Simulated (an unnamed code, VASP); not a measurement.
# CuO (P-1): VASP beside the unnamed code, part 2 of 2

Wanted: the spread between two codes on one cell, functional and k mesh. The cell is taken from a series of runs on this material, whose earlier steps may have relaxed, scaled, displaced or heated it; both programs get it as it stands.

VASP 6.6.1 and the unnamed code.

So far: The structure; VASP: relaxation of cell and atoms, PBEsol.

### Step 3. The unnamed code: relaxation of cell and atoms, PBEsol

Level of this step: the unnamed code beside VASP: Kohn-Sham DFT, plane waves, PBEsol (unnamed code).

The unnamed code runs on its PAW soft_1 files.

The same cell, functional, mesh and smearing now go to the unnamed code.

File input.yaml:

```yaml
crystal:
  lattice:
    - [2.0498977, -2.0222687, 0.0]
    - [2.0498977, 2.0222687, 0.0]
    - [-0.0245657, 0.0, 5.1763392]
  atoms:
    - { symbol: Cu, position: [0.5, 0.0, 0.5], spin: 0.7 }
    - { symbol: Cu, position: [0.0, 0.5, 0.0], spin: 0.7 }
    - { symbol: O, position: [0.99837609, 0.00162391, 0.25] }
    - { symbol: O, position: [0.00162391, 0.99837609, 0.75] }
magnetization:
  spin_polarized: true
basis:
  ecutwfc: 420
  xc_grid: 2
hamiltonian:
  xc: pbesol
  pseudopotentials: { kind: paw, paw: { folder: soft_1 }, xc_functional: pbe }
kpoints:
  mp_grid: { grid: [13, 13, 8] }
scf:
  occupations: { method: fermi_dirac, width: 0.05 }
  max_iter: 150
output:
  forces: true
  stress: true
relax:
  f_tol: 0.01
  max_steps: 60
  cell: {}
checkpoint:
  write: "../pbesol.run"
  compress: false
  write_wavefunctions: false
  write_every: 100000
```

Run with:

```sh
$ dft run input.yaml --threads 4 --pin off --max-ram 15073MiB --backend cpu --events-out ev --progress --plain --runs-dir out
```

Numbers of over 12 decimals in the logs are rounded to 6 here.

Log:

```text
Engine: dft, aarch64-unknown-linux-gnu
Pseudopotentials: kind: paw
Pseudopotential: Cu, paw, valence charge 19, recommended cutoff 420 eV (normal), soft_1/Cu.paw
Pseudopotential: O, paw, valence charge 6, recommended cutoff 420 eV (normal), soft_1/O.paw
Functional definition: PBEsol
  exchange = pbesol_x
  correlation = pbesol_c
Crystal: 4 atoms, lattice volume = 42.916 Å³
Basis set: ecut = 420 eV, 827 PW (Γ), exchange–correlation on 40×40×72 points (8 copies of the dense FFT grid, shifted against one another)
Bands: 31, of which v1, the nominal top of the filled ones, is band 25 counted from 1 (24 counted from 0)
Symmetry: 4 space group operations
Space group: C2/c (ITA 15), of the structure as read, at distance tolerance 3.5e-5 Å
Magnetic group: BNS 15.85 (UNI 92), of the structure as read, at distance tolerance 3.5e-5 Å
k-points: 371 of 1352
Non-local potential: Cu, projectors of the file, l = 0: 3, l = 1: 2, l = 2: 3, l = 3: 1
Non-local potential: O, projectors of the file, l = 0: 2, l = 1: 2, l = 2: 1
PAW form: soft (Blöchl's): semilocal exchange-correlation on the pseudo side does not see the compensation charge
PAW frozen core: Cu, regenerated for the run's functional, and the local potential with it (the file was generated under x = pbe(κ = 0.804, μ = 0.219515), c = pbe(β = 0.066725))
PAW frozen core: O, regenerated for the run's functional, and the local potential with it (the file was generated under x = pbe(κ = 0.804, μ = 0.219515), c = pbe(β = 0.066725))
PAW one-centre angular grid: Cu, 590 points (default); XC on 64 Gauss nodes
PAW one-centre angular grid: O, 110 points (default); XC on 64 Gauss nodes
Initial density: superposition of atomic densities (chi_scale 0.1, normalization cell, long waves kept (reshape's long-wave potential 0.00 eV rms))
Starting moments: Σ|m| = 1.4 μB on 2 of 4 sites
Initial wavefunctions: pseudopotential atomic-orbital guess
Functional: x = pbesol(κ = 0.804, μ = 0.123457), c = pbesol(β = 0.046)
iter 1 solved again at ethr=9.18e-4 eV; its pass at ethr=3.10e-3 eV (dr2=4.59e-1 eV) is discarded
SCF iter   1: F=—  HF=-14296.154139 eV  |F-HF|=—  |Δ(HF+E_count)|=         —  Δρ=6.56e-2 (↑6.56e-2 ↓6.35e-2)  dr2=4.61e-1  dr2_m=1.27e0  M=0.427 μB ∫|m|=0.470 μB  β_m=0.30  ethr=9.18e-4  ⟨swp⟩=1.0  Hψ=106184  notcnv=0
preconditioner: auto → Kerker (q_TF=auto, 2.799 Å⁻¹)  [metal: Δε(μ)=0.002 eV  Ē_g=12.326 eV  σ=0.050 eV  W_gap=0.01  n_scr=16 (ndim 8)  ℏωp=33.1 eV  f_vac=0.004  D(μ)=1.97/eV (n_scr^D=16)]
spin=Collinear: Kerker preconditioning applied to the charge; magnetization (m = ρ↑ − ρ↓) channel mixes plain (no charge-response kernel on spin).
SCF iter   2: F=—  HF=-14296.294239 eV  |F-HF|=—  |Δ(HF+E_count)|=   1.40e-1  Δρ=5.33e-2 (↑5.33e-2 ↓3.87e-2)  dr2=2.04e-1  dr2_m=6.51e-1  M=0.423 μB ∫|m|=0.462 μB  β_m=0.30  ethr=9.18e-4  ⟨swp⟩=2.5  Hψ=33124  notcnv=0
SCF iter   3: F=—  HF=-14296.441812 eV  |F-HF|=—  |Δ(HF+E_count)|=   1.48e-1  Δρ=4.01e-2 (↑4.01e-2 ↓2.65e-2)  dr2=1.07e-1  dr2_m=3.62e-1  M=0.398 μB ∫|m|=0.434 μB  β_m=0.30  ethr=4.08e-4  ⟨swp⟩=2.1  Hψ=38826  notcnv=0  defer=703
SCF iter   4: F=—  HF=-14296.553076 eV  |F-HF|=—  |Δ(HF+E_count)|=   1.11e-1  Δρ=2.78e-2 (↑2.78e-2 ↓1.77e-2)  dr2=3.73e-2  dr2_m=2.01e-1  M=0.377 μB ∫|m|=0.412 μB  β_m=0.30  ethr=2.14e-4  ⟨swp⟩=2.0  Hψ=37270  notcnv=0  defer=738
SCF iter   5: F=—  HF=-14296.555663 eV  |F-HF|=—  |Δ(HF+E_count)|=   2.59e-3  Δρ=2.05e-2 (↑2.05e-2 ↓1.53e-2)  dr2=1.14e-2  dr2_m=1.25e-1  M=0.345 μB ∫|m|=0.378 μB  β_m=0.30  ethr=7.47e-5  ⟨swp⟩=1.0  Hψ=22353  notcnv=0  defer=738
SCF iter   6: F=—  HF=-14296.559058 eV  |F-HF|=—  |Δ(HF+E_count)|=   3.39e-3  Δρ=1.48e-2 (↑1.40e-2 ↓1.48e-2)  dr2=2.31e-4  dr2_m=8.13e-2  M=0.314 μB ∫|m|=0.344 μB  β_m=0.30  ethr=2.28e-5  ⟨swp⟩=2.0  Hψ=36283  notcnv=0  defer=738
SCF iter   7: F=—  HF=-14296.563934 eV  |F-HF|=—  |Δ(HF+E_count)|=   4.88e-3  Δρ=1.28e-2 (↑1.04e-2 ↓1.28e-2)  dr2=1.24e-3  dr2_m=5.26e-2  M=0.289 μB ∫|m|=0.317 μB  β_m=0.30  ethr=4.62e-7  ⟨swp⟩=2.0  Hψ=36761  notcnv=0  defer=738
SCF iter   8: F=—  HF=-14296.566926 eV  |F-HF|=—  |Δ(HF+E_count)|=   2.99e-3  Δρ=1.00e-2 (↑1.00e-2 ↓8.39e-3)  dr2=8.17e-4  dr2_m=3.33e-2  M=0.269 μB ∫|m|=0.295 μB  β_m=0.30  ethr=4.62e-7  ⟨swp⟩=2.0  Hψ=41518  notcnv=0  defer=738
SCF iter   9: F=—  HF=-14296.568583 eV  |F-HF|=—  |Δ(HF+E_count)|=   1.66e-3  Δρ=7.89e-3 (↑7.35e-3 ↓7.89e-3)  dr2=1.19e-4  dr2_m=2.28e-2  M=0.248 μB ∫|m|=0.273 μB  β_m=0.30  ethr=4.62e-7  ⟨swp⟩=2.0  Hψ=36022  notcnv=0  defer=738
Mixer restart at iter 9: flushing history
spin-set hold released at iteration 9 (site moments contracting): the magnetisation degrees of freedom join the quasi-Newton model from the next iteration; the mixer history was flushed
[...]
SCF 7 converged in 8 iterations: F = -14296.583338 eV  dr2 = 1.27e-11
relax step   7: F+E_penalty+E_count = -14296.58333785 eV  Δ(F+E_penalty+E_count) = +5.304e-4 eV  max|allowed force component| = 1.487e-4 eV/Å  Δτ_max = 0.0000 Å  P = -0.017 GPa  Ω = 42.672 Å³  stress off target by 8.02e-2 GPa  SCF on the basis re-selected at this cell (its energy is not comparable with the rows above)  (8 SCF iters)
[...]
relax step   8: F+E_penalty+E_count = -14296.58334957 eV  Δ(F+E_penalty+E_count) = -1.172e-5 eV  max|allowed force component| = 3.760e-6 eV/Å  Δτ_max = 0.0008 Å  P = +0.001 GPa  Ω = 42.674 Å³  energy of the carried Pulay correction = -4.171e-6 eV  (5 SCF iters, dr2 threshold 1.61e-8 eV, accepted)
[...]
relax step   9: F+E_penalty+E_count = -14296.58335486 eV  Δ(F+E_penalty+E_count) = -5.281e-6 eV  max|allowed force component| = 1.534e-5 eV/Å  Δτ_max = 0.0000 Å  P = +0.001 GPa  Ω = 42.674 Å³  stress off target by 1.43e-2 GPa  SCF on the basis re-selected at this cell (its energy is not comparable with the rows above)  (6 SCF iters)
basis re-selected at this cell: Δ(F+E_penalty+E_count) = -5.281e-6 eV, ΔP = -0.000 GPa vs the last step (what re-selecting the basis moved, of the pressure what is left beyond the Pulay correction that the steps carried, after the strain that the cell walked since its last selection, with what the two solves' SCF thresholds leave and, on support functions, any second-order correction that the steps lacked; it is no m [...]
SCF converged after 6 iterations
Magnetization: 0.0000 μB (25.0000 up, 25.0000 down)
Absolute magnetization: 0.0000 μB (∫|ρ↑−ρ↓|, with the PAW one-centre terms)
Spin contamination: 0.0000 ħ² per cell (⟨S²⟩ above its minimum at these occupations)
Per-site moments (μB) at R_I (Å): [(9.953163445441867e-7, 0.795159), (9.953163440918821e-7, 0.795159), (5.599320162159218e-7, 0.795159), (5.599320161962768e-7, 0.795159)]
Free energy (F): -14296.583355 eV
Harris-Foulkes:  -14296.583355 eV  (|F-HF|=3.64e-12)
Internal energy: -14296.563546 eV  (E = F + TS)
E sigma→0 (E₀):  -14296.573450 eV
Entropy (-TS):   -0.019809 eV (-4.952 meV/atom)
Fermi energy:    11.181017 eV
--- Per-component energies (eV) ---
  E_band       = -916.946250
  E_kinetic    = 850.909654
  E_local      = -10916.233742  (includes V_loc(G=0)·N_el)
  E_nonlocal   = 1885.515327
  E_hartree    = 4583.647183
  E_xc         = -276.125114
  E_vxc        = -356.052002  (∫ρ·V_xc dr)
  E_paw        = -3862.028299  (= ΣΔE_a)
  E_vpaw       = -1548.383394  (= ΣTr[D̂ρ^β])
  E_aug_tail   = 0.003602  (compensation charges beyond the density's cutoff)
  E_ewald      = -6562.735136
  E_core_change = 0.482981  (= ΣΔE_core)
  E_smearing   = -0.019809  (= −TS)
  E_closure    = -0.000000  (closes the sum)
  Σ components = -14296.583355   (vs F -14296.583355, Δ=0.00e0)
--- Forces (eV/Å), atoms counted from 1 ---
  atom   1  Cu    -0.00000000     0.00000000     0.00000000
  atom   2  Cu     0.00000000     0.00000000    -0.00000000
  atom   3  O     -0.00000000    -0.00001534    -0.00000000
  atom   4  O      0.00000000     0.00001534     0.00000000
  max |Σ_I F_I| component: 8.84e-29 eV/Å
--- Stress (GPa, compression-positive) ---
       -0.009174      -0.000000       0.004144
       -0.000000       0.014342       0.000000
        0.004144       0.000000      -0.001919
  P = ⅓ Tr σ = 0.0011 GPa (0.011 kbar)
--- Relaxed structure (7 steps of the walk, 7 accepted, 2 SCFs on fresh bases) ---
  F+E_penalty+E_count = -14296.58335486 eV   max|allowed force component| = 1.534e-5 eV/Å   (the final SCF, on the basis selected at the relaxed cell)
  cell:  # Å, volume = 42.6741 Å³
    - [2.048569, -2.044895, 0.00446266]
    - [2.048569, 2.044895, 0.00446266]
    - [-0.013281, 0.0, 5.093425]
  atoms:
    - { symbol: Cu, position: [0.5, 1.713039432527097e-17, 0.500000] }
    - { symbol: Cu, position: [-3.002795325487539e-17, 0.500000, 0] }
    - { symbol: O, position: [0.999884, 0.000116248, 0.250000] }
    - { symbol: O, position: [0.000116248, 0.999884, 0.750000] }
```

Elapsed: 2 min, on 4 threads of Arm Neoverse V1, shared host; peak memory 0.94 GiB.

### Step 4. Side by side

Known differences besides the potentials themselves: the data sets hold 50 valence electrons in the unnamed code (on its PAW soft_1 files) and 34 in VASP; the cutoff is 420 eV in the unnamed code and 600 eV in VASP; the unnamed code makes its cores anew for this functional, VASP keeps those of its PBE data sets; the unnamed code adds a Pulay correction to the stress that steers its cell, VASP none. Total energies have different zeros and are not compared.

The two programs side by side:

| quantity | unnamed code | VASP | difference |
| --- | --- | --- | --- |
| volume (Å³) | 42.67 | 42.79 | -0.28 % |
| edge a after relaxation, in the typed setting (Å) | 2.894 | 2.896 | -0.03 % |
| edge c after relaxation, in the typed setting (Å) | 5.093 | 5.104 | -0.21 % |

Found at a tolerance of 0.01 Å, the end structures differ in symmetry: Cccm in the unnamed code, P4_2/mmc in VASP; the atoms lie within 0.05 Å of each other, which can come from where the walks stopped or from unlike electronic states.

### Step 5. What came out

| Property | Result |
| --- | --- |
| difference in volume (relaxation of cell and atoms, PBEsol) | -0.28 % |

**Reading.** The difference in volume is -0.28 % (relaxation of cell and atoms, PBEsol), within the 1.2 % picked in this series as the mark of a large difference, as far as the stopping tolerances let one tell. The data sets hold unlike numbers of valence electrons (50 in the unnamed code and 34 in VASP), so part of the differences may come from the potentials. Such differences can come from data sets, numerical settings and the points named under the comparisons, not from the functional's error against experiment.

[Lines on the potential files, build, host, timing and source positions are cut from VASP's logs without a mark.]

[Logs are printed without paths, hosts, clocks, repeated set-up lines and the standing remarks that a program may print on its own settings, such as how far it seeks lower states.]

[Hosts, paths, dates, database ids (printed as entryN), source tags and the programs' standing remarks are cut or masked in the printed files.]

[VASP runs that did not converge can be left out without a line of their own.]
